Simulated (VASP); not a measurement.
# RuW (F-43m) in VASP: notebook

RuW is run at these levels: PBE; tasks: relaxation of cell and atoms, single point.

Everything below comes from runs of VASP 6.6.1. Logs are shortened: lines on timing, memory, paths and dates and some standing lists are left out, and cuts for length are marked.

## (1) The cell of the first run

It takes space group F-43m (No. 216, cubic). Conventional cell: a = 4.920 Å, b = 4.920 Å, c = 4.920 Å, α = 90.00°, β = 90.00°, γ = 90.00°. Ru (site symmetry -43m) has 4 W at 2.13 Å within 2.8 Å. W (site symmetry -43m) has 4 Ru at 2.13 Å within 2.8 Å.

The cell was generated, and may not be a known phase.

## (2) Relaxation of cell and atoms, PBE

INCAR reads:

```
ALGO = Normal
EDIFF = 1E-7
EDIFFG = -0.04
ENCUT = 500
GGA = PE
GGA_COMPAT = F
IBRION = 2
ISIF = 3
ISMEAR = 0
LASPH = T
LCHARG = F
LREAL = F
LWAVE = F
NELM = 120
NELMIN = 4
NSW = 90
PREC = Accurate
SIGMA = 0.1
```

KPOINTS reads:

```
k-points
0
Gamma
  6 6 6
```

POSCAR reads:

```
RuW
1.0
    0.0000000000      2.4599173800      2.4599173800
    2.4599173800      0.0000000000      2.4599173800
    2.4599173800      2.4599173800      0.0000000000
Ru W
1 1
Direct
    0.2500000000      0.2500000000      0.2500000000
    0.0000000000      0.0000000000      0.0000000000
```

Potentials or basis: VASP PAW PBE potentials, release 64 (Ru_pv, W_sv).

Launch:

```bash
$ cat potpaw_PBE.64/Ru_pv/POTCAR potpaw_PBE.64/W_sv/POTCAR > POTCAR
$ mpirun -np 1 vasp_std > vasp.out
```

OUTCAR:

```text
EDIFF = 1E-7
   EDIFFG = -0.04
   ENCUT = 500
   GGA = PE
   IBRION = 2
   ISIF = 3
   ISMEAR = 0
   LASPH = T
   LREAL = F
   NELM = 120
   NELMIN = 4
   NSW = 90
   PREC = Accurate

 ion  position               nearest neighbor table
   1  0.250  0.250  0.250-   2 2.13   2 2.13   2 2.13   2 2.13
   2  0.000  0.000  0.000-   1 2.13   1 2.13   1 2.13   1 2.13

  LATTYP: Found a face centered cubic cell.
 ALAT       =     4.9198347600

  Lattice vectors:

 A1 = (   0.0000000000,   2.4599173800,   2.4599173800)
 A2 = (   2.4599173800,   0.0000000000,   2.4599173800)
 A3 = (   2.4599173800,   2.4599173800,   0.0000000000)

Analysis of symmetry for initial positions (statically):
=====================================================================
 Subroutine PRICEL returns:
 Original cell was already a primitive cell.

 Routine SETGRP: Setting up the symmetry group for a
 face centered cubic supercell.

 Subroutine GETGRP returns: Found 24 space group operations
 (whereof 24 operations were pure point group operations)
 out of a pool of 48 trial point group operations.

The static configuration has the point symmetry T_d .

Analysis of symmetry for dynamics (positions and initial velocities):
=====================================================================
 Subroutine PRICEL returns:
 Original cell was already a primitive cell.

 Routine SETGRP: Setting up the symmetry group for a
 face centered cubic supercell.

 Subroutine GETGRP returns: Found 24 space group operations
 (whereof 24 operations were pure point group operations)
 out of a pool of 48 trial point group operations.

The dynamic configuration has the point symmetry T_d .

 Subroutine INISYM returns: Found 24 space group operations
 (whereof 24 operations are pure point group operations),
 and found     1 'primitive' translations

----------------------------------------------------------------------------------------

                                     Primitive cell

  volume of cell :      29.7709

  direct lattice vectors                    reciprocal lattice vectors
     0.000000000  2.459917380  2.459917380    -0.203258859  0.203258859  0.203258859
     2.459917380  0.000000000  2.459917380     0.203258859 -0.203258859  0.203258859
     2.459917380  2.459917380  0.000000000     0.203258859  0.203258859 -0.203258859

  length of vectors
     3.478848521  3.478848521  3.478848521     0.352054671  0.352054671  0.352054671

  position of ions in fractional coordinates (direct lattice)
     0.250000000  0.250000000  0.250000000
     0.000000000  0.000000000  0.000000000

  ion indices of the primitive-cell ions
[... 32 lines left out ...]
  0.000000  0.000000  0.000000      1.000000
  0.166667  0.000000  0.000000      8.000000
  0.333333  0.000000  0.000000      8.000000
  0.500000  0.000000  0.000000      4.000000
  0.166667  0.166667  0.000000      6.000000
  0.333333  0.166667  0.000000     24.000000
[... 8 lines left out ...]
 -0.333333  0.333333  0.166667     24.000000
 -0.333333  0.500000  0.166667     12.000000
   k-points           NKPTS =     16   k-points in BZ     NKDIM =     16   number of bands    NBANDS=     18
   number of dos      NEDOS =    301   number of ions     NIONS =      2
   total plane-waves  NPLWV =  21952
   dimension x,y,z NGX =    28 NGY =   28 NGZ =   28
   dimension x,y,z NGXF=    56 NGYF=   56 NGZF=   56
   ions per type =               1   1
   NGX,Y,Z   is equivalent  to a cutoff of  13.38, 13.38, 13.38 a.u.
   NGXF,Y,Z  is equivalent  to a cutoff of  26.76, 26.76, 26.76 a.u.
 SYSTEM =  unknown system
   PREC   = accura    normal or accurate (medium, high low for compatibility)
   ISTART =      0    job   : 0-new  1-cont  2-samecut
   ICHARG =      2    charge: 1-file 2-atom 10-const
   ISPIN  =      1    spin polarized calculation?
   LNONCOLLINEAR =      F non collinear calculations
   LSORBIT =      F    spin-orbit coupling
   LASPH  =      T    aspherical Exc in radial PAW
   ENCUT  =  500.0 eV  36.75 Ry    6.06 a.u.   6.34  6.34  6.34*2*pi/ulx,y,z
   NELM   =    120;   NELMIN=  4; NELMDL= -5     # of ELM steps
   EDIFF  = 0.1E-06   stopping-criterion for ELM
   LREAL  =      F    real-space projection
   EDIFFG = -.4E-01   stopping-criterion for IOM
   NSW    =     90    number of steps for IOM
   IBRION =      2    ionic relax: 0-MD 1-quasi-New 2-CG
   NFREE  =      1    steps in history (QN), initial steepest desc. (CG)
   ISIF   =      3    stress and relaxation
   ISYM   =      2    0-nonsym 1-usesym 2-fastsym
   POTIM  = 0.5000    time-step for ionic-motion
   TEBEG  =    0.0;   TEEND  =   0.0 temperature during run
   PSTRESS=    0.0 pullay stress
   NELECT =      28.0000    total number of electrons
   NUPDOWN=      -1.0000    fix difference up-down
   EMIN   =  10.00;   EMAX   =-10.00  energy-range for DOS
   EFERMI =   0.00;   METHOD = LEGACY
   ISMEAR =     0;   SIGMA  =   0.10  broadening in eV -4-tet -1-fermi 0-gaus
   EFERMI_NEDOS =   21; number of points for ismear=-14 and -15
   IALGO  =     38    algorithm
   IMIX   =      4    mixing-type and parameters
     AMIX     =   0.40;   BMIX     =  1.00
     AMIX_MAG =   1.60;   BMIX_MAG =  1.00
  volume/ion in A,a.u.               =      14.89       100.45
  Fermi-wavevector in a.u.,A,eV,Ry     =   1.603973  3.031069 35.004098  2.572729
  Thomas-Fermi vector in A             =   2.700551
   LORBIT       =      0    0 simple, 1 ext, 2 COOP (PROOUT), +10 PAW based schemes
   GGA     = PE    functional components
   LHFCALC =     F    Hartree Fock is set to
   AEXX    =    0.0000 exact exchange contribution
   IVDW    =     0    specifies the selected vdW correction
   LEPSILON=     F    determine dielectric tensor
   LRPA    =     F    only Hartree local field effects (RPA)
 conjugate gradient relaxation of ions
 non-spin polarized calculation
 Gauss-broadening in eV      SIGMA  =   0.10
  energy-cutoff  :      500.00
  volume of cell :       29.77
 maximum number of plane-waves:       769
 NGX is ok and might be reduce to    28
   NGX = 13   NGY = 13   NGZ = 13

--------------------------------------- Ionic step        1  -------------------------------------------

 number of electron      27.9999999 magnetization

 Free energy of the ion-electron system (eV)
  ---------------------------------------------------
  ext. energy  EPLUGINS =         0.00000000
  ---------------------------------------------------
  free energy    TOTEN  =       -14.26569626 eV

  energy without entropy =      -14.25886848  energy(sigma->0) =      -14.26228237

 E-fermi :  11.7824     XC(G=0): -13.3185

 val. band max:       11.6590529249   @ k =  -0.3333   0.3333   0.1667
 cond. band min:      11.8003061230   @ k =  -0.3333   0.3333   0.0000
 fundamental gap:      0.1412531981
 Fermi energy:        11.7824470445
[... 1235 lines left out ...]
--------------------------------------- Ionic step        7  -------------------------------------------

 number of electron      28.0000001 magnetization

 Free energy of the ion-electron system (eV)
  ---------------------------------------------------
  ext. energy  EPLUGINS =         0.00000000
  ---------------------------------------------------
  free energy    TOTEN  =       -19.17911231 eV

  energy without entropy =      -19.17235584  energy(sigma->0) =      -19.17573408

 E-fermi :   6.3088     XC(G=0): -11.1190

 val. band max:        6.2702283355   @ k =   0.1667   0.0000   0.0000
 cond. band min:       6.3957317018   @ k =  -0.3333   0.3333   0.1667
 fundamental gap:      0.1255033663
 Fermi energy:         6.3087866383
[... 363 lines left out ...]
  FREE ENERGIE OF THE ION-ELECTRON SYSTEM (eV)
  ---------------------------------------------------
  free  energy   TOTEN  =       -19.1791123097 eV

  energy  without entropy=      -19.1723558437  energy(sigma->0) =      -19.17573408

 reached required accuracy - stopping structural energy minimisation
```

CONTCAR:

```text
RuW
   1.00000000000000
     0.0000000000000000    2.8144255516076968    2.8144255516076968
     2.8144255516076968    0.0000000000000000    2.8144255516076968
     2.8144255516076968    2.8144255516076968    0.0000000000000000
  Ru              W
     1     1
Direct
     0.2500000000000000    0.2500000000000000    0.2500000000000000
     0.0000000000000000    0.0000000000000000    0.0000000000000000

  0.00000000E+00  0.00000000E+00  0.00000000E+00
  0.00000000E+00  0.00000000E+00  0.00000000E+00
```

Run time: 2 min. Hardware: 1 thread of Intel Xeon (Emerald Rapids), shared host; peak memory 0.17 GiB.

Results:

```yaml
Free_energy: -19.1791 eV
Relaxed_volume: 22.29 Å³/atom
Relaxed_cell: a = 3.980 Å, b = 3.980 Å, c = 3.980 Å, α = 60.00°, β = 60.00°, γ = 60.00°
Space_group_after_relaxing_to_0.1_Å: F-43m (No. 216)
Pressure_after_relaxing: -0.2 GPa
Band_gap_on_the_k_mesh: zero (bands 14 and 15 overlap by 0.39 eV)
```

Final structure:
```cif
data_structure
_symmetry_space_group_name_H-M 'P 1'
_symmetry_Int_Tables_number 1
_cell_length_a 3.9802
_cell_length_b 3.9802
_cell_length_c 3.9802
_cell_angle_alpha 60.000
_cell_angle_beta 60.000
_cell_angle_gamma 60.000
_cell_volume 44.59
loop_
_atom_site_label
_atom_site_type_symbol
_atom_site_fract_x
_atom_site_fract_y
_atom_site_fract_z
_atom_site_occupancy
Ru1 Ru 0.25000 0.25000 0.25000 1
W1 W 0.00000 0.00000 0.00000 1
```

Levels at points of the mesh, in eV from the Fermi level:
```
           k point  band 11  band 12  band 13  band 14  band 15  band 16  band 17  band 18
(0.00, 0.00, 0.00)    -2.45    -2.45    -2.45     0.48     0.48     0.48     3.40     3.40
(0.50, 0.00, 0.00)    -2.83    -2.66    -2.66    -0.55     1.33     1.33     2.84     2.84
(0.50, 0.50, 0.00)    -2.61    -1.84    -1.14    -0.91     0.63     3.16     3.16     3.46
```

Caveat: the k points lie up to 0.32 Å⁻¹ apart in the final cell; the volume moved by over 15 % at a fixed basis, so the end points are rough; spin-orbit coupling is left out, which moves the levels of the heavy elements.

(Part 1 of 2 ends here.)

The gap in the log of VASP goes by the Fermi energy; the results here count the filled bands.